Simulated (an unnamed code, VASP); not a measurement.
One calculation of Li2Pt, two programs

The input INCAR:

```
SYSTEM = Li2Pt
ALGO = Normal ; EDIFF = 1E-8
ENCUT = 520 ; GGA = CA
ISIF = 2 ; ISMEAR = -1
LASPH = .TRUE. ; LCHARG = .FALSE.
LEFG = .TRUE. ; LREAL = .FALSE.
LWAVE = .FALSE. ; NBANDS = 15
NELM = 80 ; PREC = Accurate
SIGMA = 0.03
```

File KPOINTS:

```
k-points
0
G
  9 9 12
  0 0 0
```

File POSCAR:

```
Li2Pt
1.0
    4.1294244976      0.0000000000      0.0000000000
   -2.0647122488      3.5761865180      0.0000000000
    0.0000000000      0.0000000000      2.6250361319
Li Pt
2 1
Direct
    0.3333333333      0.6666666667      0.5000000000
    0.6666666667      0.3333333333      0.5000000000
    0.0000000000      0.0000000000      0.0000000000
```

Input for the unnamed code:

```yaml
crystal:
  lattice:
    - [4.1294244976, 0.0, 0.0]
    - [-2.0647122488, 3.576186518, 0.0]
    - [0.0, 0.0, 2.6250361319]
  atoms:
    - { symbol: Li, position: [0.3333333333, 0.6666666667, 0.5] }
    - { symbol: Li, position: [0.6666666667, 0.3333333333, 0.5] }
    - { symbol: Pt, position: [0.0, 0.0, 0.0] }
kpoints:
  mp_grid: { grid: [9, 9, 12] }
scf:
  occupations: { method: fermi_dirac, width: 0.03 }
hamiltonian:
  xc: lda
  pseudopotentials: { kind: all_electron, datasets: crystal }
output:
  forces: true
  stress: true
  eigenvalues: true
  efg: { contact_densities: true }
```

Change from the starting cell: volume scaled by 0.96, crystal datasets.

Alike in both runs: task electric field gradients; functional LDA; k mesh 9 × 9 × 12; occupations fermi-dirac, width 0.03 eV; no spin polarisation.

|  | VASP | unnamed code |
| --- | --- | --- |
| version | VASP 6.6.1 | unnamed code |
| potentials or method | VASP PAW LDA potentials, release 64 (Li_sv, Pt) | all-electron PAW with datasets made for the crystal, scalar-relativistic |
| plane-wave cutoff (eV) | 520 | see its input |

|  | VASP | unnamed code | unnamed code less VASP |
| --- | --- | --- | --- |
| Vzz of the field gradient on the site that differs most (V/Å²) | -338.8 | -261.9 | +76.92 |

The unnamed code ran all-electron here, so the differences hold the error of VASP's frozen core and of both bases. The unnamed code warned: «gradients_without_spin_orbit».

 The runs have no spin-orbit coupling, so splittings on Pt are missing.

How long it took:

|  | unnamed code | VASP |
| --- | --- | --- |
| wall time | 13 s | not given |
| run on | 1 thread | 1 core |
| processor | Arm Neoverse V1 | Intel Xeon Platinum 8375C (Ice Lake) |
| launch command | `dft run input.yaml --threads 1 --pin off --max-ram 4096MiB --backend cpu --events-out ev --progress --plain --runs-dir out` | `mpirun -np 1 vasp_std > vasp.out` |

Each run was timed once on a shared host, so it is rough. A time includes anything else that the run computed. The unnamed code was a development build.
